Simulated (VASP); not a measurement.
# ZnNi (Pm-3m) in VASP: further runs

One crystal, ZnNi, is run at these levels: LDA, PBE; tasks: single point.

Program: VASP 6.6.1. These are calculated values, not measurements. Logs are shortened: lines on timing, memory, paths and dates and some standing lists are left out, and cuts for length are marked.

### 1 Starting point

The structure is cubic, space group Pm-3m (No. 221). The conventional cell has a = 2.908 Å, b = 2.908 Å, c = 2.908 Å, α = 90.00°, β = 90.00°, γ = 90.00°. Zn (site symmetry m-3m) has 8 Ni at 2.52 Å as nearest neighbours. Ni (site symmetry m-3m) has 8 Zn at 2.52 Å as nearest neighbours.

### 2 Single point, LDA, collinear spin, ferromagnetic start

Input file INCAR:

```
SYSTEM = ZnNi
ALGO = Normal
EDIFF = 1E-6
ENCUT = 500
GGA = CA
ISIF = 2
ISMEAR = 0
ISPIN = 2
LASPH = .True.
LCHARG = .False.
LMAXMIX = 4
LORBIT = 11
LREAL = .False.
LWAVE = .False.
MAGMOM = 0 1
NELM = 150
PREC = Accurate
SIGMA = 0.1
```

Input file KPOINTS:

```
k-points
0
Gamma
  9 9 9
  0 0 0
```

Input file POSCAR:

```
ZnNi
1.0
    2.9083000000      0.0000000000      0.0000000000
    0.0000000000      2.9083000000      0.0000000000
    0.0000000000      0.0000000000      2.9083000000
Zn Ni
1 1
Direct
    0.5000000000      0.5000000000      0.5000000000
    0.0000000000      0.0000000000      0.0000000000
```

Potentials or basis: VASP PAW LDA potentials, release 64 (Zn, Ni).

On the command line:

```sh
$ cat potpaw_LDA.64/Zn/POTCAR potpaw_LDA.64/Ni/POTCAR > POTCAR
$ mpirun -np 1 vasp_std > vasp.out
```

OUTCAR:

```text
SYSTEM = ZnNi
   EDIFF = 1E-6
   ENCUT = 500
   GGA = CA
   ISIF = 2
   ISMEAR = 0
   ISPIN = 2
   LASPH = .True.
   LORBIT = 11
   LREAL = .False.
   NELM = 150
   PREC = Accurate

 ion  position               nearest neighbor table
   1  0.500  0.500  0.500-   2 2.52   2 2.52   2 2.52   2 2.52   2 2.52   2 2.52   2 2.52   2 2.52

   2  0.000  0.000  0.000-   1 2.52   1 2.52   1 2.52   1 2.52   1 2.52   1 2.52   1 2.52   1 2.52

  LATTYP: Found a simple cubic cell.
 ALAT       =     2.9083000000

  Lattice vectors:

 A1 = (   2.9083000000,   0.0000000000,   0.0000000000)
 A2 = (   0.0000000000,   2.9083000000,   0.0000000000)
 A3 = (   0.0000000000,   0.0000000000,   2.9083000000)

Analysis of symmetry for initial positions (statically):
=====================================================================
 Subroutine PRICEL returns:
 Original cell was already a primitive cell.

 Routine SETGRP: Setting up the symmetry group for a
 simple cubic supercell.

 Subroutine GETGRP returns: Found 48 space group operations
 (whereof 48 operations were pure point group operations)
 out of a pool of 48 trial point group operations.

The static configuration has the point symmetry O_h .

Analysis of symmetry for dynamics (positions and initial velocities):
=====================================================================
 Subroutine PRICEL returns:
 Original cell was already a primitive cell.

 Routine SETGRP: Setting up the symmetry group for a
 simple cubic supercell.

 Subroutine GETGRP returns: Found 48 space group operations
 (whereof 48 operations were pure point group operations)
 out of a pool of 48 trial point group operations.

The dynamic configuration has the point symmetry O_h .

Analysis of structural, dynamic, and magnetic symmetry:
=====================================================================
 Subroutine PRICEL returns:
 Original cell was already a primitive cell.

 Routine SETGRP: Setting up the symmetry group for a
 simple cubic supercell.

 Subroutine GETGRP returns: Found 48 space group operations
 (whereof 48 operations were pure point group operations)
 out of a pool of 48 trial point group operations.

The overall configuration has the point symmetry O_h .

 Subroutine INISYM returns: Found 48 space group operations
 (whereof 48 operations are pure point group operations),
 and found     1 'primitive' translations

----------------------------------------------------------------------------------------

                                     Primitive cell

  volume of cell :      24.5990

  direct lattice vectors                    reciprocal lattice vectors
     2.908300000  0.000000000  0.000000000     0.343843482  0.000000000  0.000000000
     0.000000000  2.908300000  0.000000000     0.000000000  0.343843482  0.000000000
     0.000000000  0.000000000  2.908300000     0.000000000  0.000000000  0.343843482

  length of vectors
     2.908300000  2.908300000  2.908300000     0.343843482  0.343843482  0.343843482

  position of ions in fractional coordinates (direct lattice)
     0.500000000  0.500000000  0.500000000
     0.000000000  0.000000000  0.000000000

  ion indices of the primitive-cell ions
   primitive index   ion index
                 1           1
                 2           2

----------------------------------------------------------------------------------------

 KPOINTS: k-points

Automatic generation of k-mesh.
 Grid dimensions read from file:
 generate k-points for:    9    9    9

 Generating k-lattice:

  Cartesian coordinates                     Fractional coordinates (reciprocal lattice)
     0.038204831  0.000000000  0.000000000     0.111111111  0.000000000  0.000000000
     0.000000000  0.038204831  0.000000000     0.000000000  0.111111111  0.000000000
     0.000000000  0.000000000  0.038204831     0.000000000  0.000000000  0.111111111

  Length of vectors
     0.038204831  0.038204831  0.038204831

  Shift w.r.t. Gamma in fractional coordinates (k-lattice)
     0.000000000  0.000000000  0.000000000

 Subroutine IBZKPT returns following result:
 ===========================================

 Found     35 irreducible k-points:

 Following reciprocal coordinates:
            Coordinates               Weight
  0.000000  0.000000  0.000000      1.000000
  0.111111  0.000000  0.000000      6.000000
  0.222222  0.000000  0.000000      6.000000
  0.333333  0.000000  0.000000      6.000000
  0.444444  0.000000  0.000000      6.000000
  0.111111  0.111111  0.000000     12.000000
[... 16 lines left out ...]
  0.333333  0.333333  0.111111     24.000000
  0.444444  0.333333  0.111111     48.000000
 [... further k-points ...]
   k-points           NKPTS =     35   k-points in BZ     NKDIM =     35   number of bands    NBANDS=     16
   number of dos      NEDOS =    301   number of ions     NIONS =      2
   total plane-waves  NPLWV =  13824
   dimension x,y,z NGX =    24 NGY =   24 NGZ =   24
   dimension x,y,z NGXF=    48 NGYF=   48 NGZF=   48
   ions per type =               1   1
   NGX,Y,Z   is equivalent  to a cutoff of  13.72, 13.72, 13.72 a.u.
   NGXF,Y,Z  is equivalent  to a cutoff of  27.44, 27.44, 27.44 a.u.
 SYSTEM =  ZnNi
   PREC   = accura    normal or accurate (medium, high low for compatibility)
   ISTART =      0    job   : 0-new  1-cont  2-samecut
   ICHARG =      2    charge: 1-file 2-atom 10-const
   ISPIN  =      2    spin polarized calculation?
   LNONCOLLINEAR =      F non collinear calculations
   LSORBIT =      F    spin-orbit coupling
   LASPH  =      T    aspherical Exc in radial PAW
   ENCUT  =  500.0 eV  36.75 Ry    6.06 a.u.   5.30  5.30  5.30*2*pi/ulx,y,z
   NELM   =    150;   NELMIN=  2; NELMDL= -5     # of ELM steps
   EDIFF  = 0.1E-05   stopping-criterion for ELM
   LREAL  =      F    real-space projection
   EDIFFG = 0.1E-04   stopping-criterion for IOM
   NSW    =      0    number of steps for IOM
   IBRION =     -1    ionic relax: 0-MD 1-quasi-New 2-CG
   NFREE  =      0    steps in history (QN), initial steepest desc. (CG)
   ISIF   =      2    stress and relaxation
   ISYM   =      2    0-nonsym 1-usesym 2-fastsym
   POTIM  = 0.5000    time-step for ionic-motion
   TEBEG  =    0.0;   TEEND  =   0.0 temperature during run
   PSTRESS=    0.0 pullay stress
   NELECT =      22.0000    total number of electrons
   NUPDOWN=      -1.0000    fix difference up-down
   EMIN   =  10.00;   EMAX   =-10.00  energy-range for DOS
   EFERMI =   0.00;   METHOD = LEGACY
   ISMEAR =     0;   SIGMA  =   0.10  broadening in eV -4-tet -1-fermi 0-gaus
   EFERMI_NEDOS =   21; number of points for ismear=-14 and -15
   IALGO  =     38    algorithm
   IMIX   =      4    mixing-type and parameters
     AMIX     =   0.40;   BMIX     =  1.00
     AMIX_MAG =   1.60;   BMIX_MAG =  1.00
  volume/ion in A,a.u.               =      12.30        83.00
  Fermi-wavevector in a.u.,A,eV,Ry     =   1.577284  2.980634 33.848905  2.487824
  Thomas-Fermi vector in A             =   2.677989
   LORBIT       =     11    0 simple, 1 ext, 2 COOP (PROOUT), +10 PAW based schemes
   GGA     = CA    functional components
   LHFCALC =     F    Hartree Fock is set to
   AEXX    =    0.0000 exact exchange contribution
   IVDW    =     0    specifies the selected vdW correction
   LEPSILON=     F    determine dielectric tensor
   LRPA    =     F    only Hartree local field effects (RPA)
 spin polarized calculation
 Gauss-broadening in eV      SIGMA  =   0.10
  energy-cutoff  :      500.00
  volume of cell :       24.60
 maximum number of plane-waves:       638
 NGX is ok and might be reduce to    24
   NGX = 11   NGY = 11   NGZ = 11

 number of electron      21.9999998 magnetization       0.0048306

 Free energy of the ion-electron system (eV)
  ---------------------------------------------------
  ext. energy  EPLUGINS =         0.00000000
  ---------------------------------------------------
  free energy    TOTEN  =        -8.90237964 eV

  energy without entropy =       -8.89424669  energy(sigma->0) =       -8.89831317

 E-fermi :   5.6315     XC(G=0): -12.9679

 val. band max:        5.6232353745   @ k =   0.4444   0.2222   0.0000
 cond. band min:       5.6359869433   @ k =   0.4444   0.3333   0.0000
 fundamental gap:      0.0127515687
 Fermi energy:         5.6315137857

 spin component 1

 k-point     1 :       0.0000    0.0000    0.0000
  band No.  band energies     occupation
      1      -4.2690      1.00000
      2      -1.9171      1.00000
      3      -1.9171      1.00000
      4      -1.1817      1.00000
      5      -1.1817      1.00000
      6      -1.1817      1.00000
[... 8 lines left out ...]
     15      18.2570      0.00000
     16      18.2570      0.00000
[... 419 lines left out ...]
 k-point    24 :       0.4444    0.3333    0.1111
  band No.  band energies     occupation
      1      -1.9388      1.00000
      2      -1.6764      1.00000
      3      -1.4724      1.00000
      4      -1.4118      1.00000
      5      -1.0876      1.00000
      6       1.2325      1.00000
[... 8 lines left out ...]
     15      16.8938      0.00000
     16      19.1802      0.00000

 [... further k-points ...]

 spin component 2

 k-point     1 :       0.0000    0.0000    0.0000
  band No.  band energies     occupation
      1      -4.2686      1.00000
      2      -1.9172      1.00000
      3      -1.9172      1.00000
      4      -1.1819      1.00000
      5      -1.1819      1.00000
      6      -1.1819      1.00000
[... 8 lines left out ...]
     15      18.2585      0.00000
     16      18.2585      0.00000
[... 419 lines left out ...]
 k-point    24 :       0.4444    0.3333    0.1111
  band No.  band energies     occupation
      1      -1.9388      1.00000
      2      -1.6765      1.00000
      3      -1.4726      1.00000
      4      -1.4120      1.00000
      5      -1.0878      1.00000
      6       1.2332      1.00000
[... 8 lines left out ...]
     15      16.8942      0.00000
     16      19.1809      0.00000

 [... further k-points ...]

------------------------ aborting loop because EDIFF is reached ----------------------------------------

  FORCE on cell =-STRESS in cart. coord.  units (eV):
  Direction    XX          YY          ZZ          XY          YZ          ZX
  --------------------------------------------------------------------------------------
  -------------------------------------------------------------------------------------
  Total       -2.2739031     -2.2739031     -2.2739031      0.0000000     -0.0000000      0.0000000
  in kB     -148.1033676   -148.1033676   -148.1033676      0.0000000     -0.0000000      0.0000000
  external PRESSURE =    -148.1033676 kB  Pullay stress =       0.0000000 kB

 VOLUME and BASIS-vectors are now :
 -----------------------------------------------------------------------------
  energy-cutoff  :      500.00
  volume of cell :       24.60
      direct lattice vectors                 reciprocal lattice vectors
     2.908300000  0.000000000  0.000000000     0.343843482  0.000000000  0.000000000
     0.000000000  2.908300000  0.000000000     0.000000000  0.343843482  0.000000000
     0.000000000  0.000000000  2.908300000     0.000000000  0.000000000  0.343843482

 POSITION                                       TOTAL-FORCE (eV/Angst)
 -----------------------------------------------------------------------------------
      1.45415      1.45415      1.45415         0.000000      0.000000      0.000000
      0.00000      0.00000      0.00000         0.000000      0.000000      0.000000
 -----------------------------------------------------------------------------------
    total drift:                                0.000000      0.000000     -0.000000

  FREE ENERGIE OF THE ION-ELECTRON SYSTEM (eV)
  ---------------------------------------------------
  free  energy   TOTEN  =        -8.9023796419 eV

  energy  without entropy=       -8.8942466896  energy(sigma->0) =       -8.89831317

 total charge

# of ion       s       p       d       tot
------------------------------------------
    1        0.608   0.537   9.748  10.892
    2        0.418   0.402   8.440   9.260
--------------------------------------------------
tot          1.026   0.939  18.188  20.152

 magnetization (x)

# of ion       s       p       d       tot
------------------------------------------
    1       -0.000   0.000  -0.000  -0.000
    2        0.000   0.000   0.004   0.004
--------------------------------------------------
tot          0.000   0.000   0.004   0.004
```

Run time: 30 s. Hardware: 1 thread of AMD EPYC 7R43 (Zen 3), shared host; peak memory 0.11 GiB.

What came out:

| Property | Result |
| --- | --- |
| Free energy | -8.9024 eV |
| Pressure | -14.8 GPa |
| Band gap on the k mesh | none (metal or under the smearing width) |
| Net moment | 0.00 μB per cell |
| Valence electrons inside the program's atomic spheres | Zn 10.89; Ni 9.26 |

### 3 Single point, LDA, collinear spin, ferromagnetic start

Input file run.py:

```python
from ase.calculators.vasp import Vasp
from ase.dft.bandgap import bandgap
from ase.io import read

atoms = read('POSCAR')
atoms.set_initial_magnetic_moments([0.0, 1.0])
calc = Vasp(
    directory='calc',
    xc='lda',
    pp='LDA',
    setups='minimal',
    prec='Accurate',
    encut=500,
    ediff=1e-07,
    ismear=0,
    sigma=0.1,
    lreal=False,
    lasph=True,
    nelm=100,
    algo='Fast',
    isif=2,
    lwave=False,
    lcharg=True,
    ispin=2,
    lorbit=11,
    lmaxmix=4,
    lelf=True,
    lvhar=True,
    kpts=[9, 9, 9],
    gamma=True,
)
atoms.calc = calc

print('energy (eV):', atoms.get_potential_energy())
print('free energy (eV):', atoms.get_potential_energy(force_consistent=True))
print('forces (eV/A):')
print(atoms.get_forces())
print('stress (eV/A^3, Voigt):', atoms.get_stress())
print('Fermi level (eV):', calc.get_fermi_level())
print('moment (muB):', atoms.get_magnetic_moment())
print('site moments (muB):', atoms.get_magnetic_moments())
gap, top, bottom = bandgap(calc)
print('band gap (eV):', gap, 'from (spin, k, band)', top, 'to', bottom)
```

POSCAR is that of step 2.

Potentials or basis: VASP PAW LDA potentials, release 64 (Zn, Ni).

On the command line:

```sh
$ python run.py
```

Run time: 68 s. Hardware: 1 thread of AMD EPYC 7R43 (Zen 3), shared host; peak memory 0.11 GiB.

The run converged. Its results:

```yaml
Free_energy: -8.9024 eV
Pressure: -14.9 GPa
Band_gap_on_the_k_mesh: none (metal or under the smearing width)
Net_moment: 0.00 μB per cell
Valence_electrons_inside_the_program's_atomic_spheres: Zn 10.89; Ni 9.26
```

Levels at points of the mesh, in eV from the Fermi level:
Spin up:
```csv
k point,band 9,band 10,band 11,band 12,band 13,band 14
"(0.00, 0.00, 0.00)",-0.90,-0.90,-0.90,7.09,7.09,7.09
```
Spin down:
| k point | band 9 | band 10 | band 11 | band 12 | band 13 | band 14 |
| --- | --- | --- | --- | --- | --- | --- |
| (0.00, 0.00, 0.00) | -0.90 | -0.90 | -0.90 | 7.09 | 7.09 | 7.09 |

### 4 Single point, PBE, collinear spin, ferromagnetic start

Input file INCAR:

```
PREC = Accurate
ENCUT = 500
EDIFF = 1E-7
ISMEAR = 0
SIGMA = 0.1
LREAL = F
LASPH = T
NELM = 150
ALGO = Fast
ISIF = 2
LWAVE = F
LCHARG = F
ISPIN = 2
MAGMOM = 0 1
LORBIT = 11
LMAXMIX = 4
GGA = PE
```

Input file KPOINTS:

```
Automatic mesh
0
Gamma
  9 9 9
```

POSCAR is that of step 3.

Potentials or basis: VASP PAW PBE potentials, release 64 (Zn, Ni).

On the command line:

```sh
$ cat potpaw_PBE.64/Zn/POTCAR potpaw_PBE.64/Ni/POTCAR > POTCAR
$ mpirun -np 1 vasp_std > vasp.out
```

Run time: 23 s. Hardware: 1 thread of Intel Xeon Platinum 8259CL at 2.50GHz (Skylake/Cascade Lake), shared host; peak memory 0.15 GiB.

Results (log left out):

| Property | Result |
| --- | --- |
| Free energy | -7.0556 eV |
| Pressure | -1.9 GPa |
| Band gap on the k mesh | none (metal or under the smearing width) |
| Net moment | 0.11 μB per cell |
| Site moments | Zn +0.00; Ni +0.11 μB |
| Valence electrons inside the program's atomic spheres | Zn 10.88; Ni 9.25 |

Levels at points of the mesh, in eV from the Fermi level:
Spin up:
```
           k point  band 9  band 10  band 11  band 12  band 13  band 14
(0.00, 0.00, 0.00)   -0.94    -0.94    -0.94     7.12     7.12     7.12
```
Spin down:
```
           k point  band 8  band 9  band 10  band 11  band 12  band 13  band 14  band 15
(0.00, 0.00, 0.00)   -2.04   -0.88    -0.88    -0.88     7.13     7.13     7.13    12.50
```

(Part 1 of 2 ends here.)
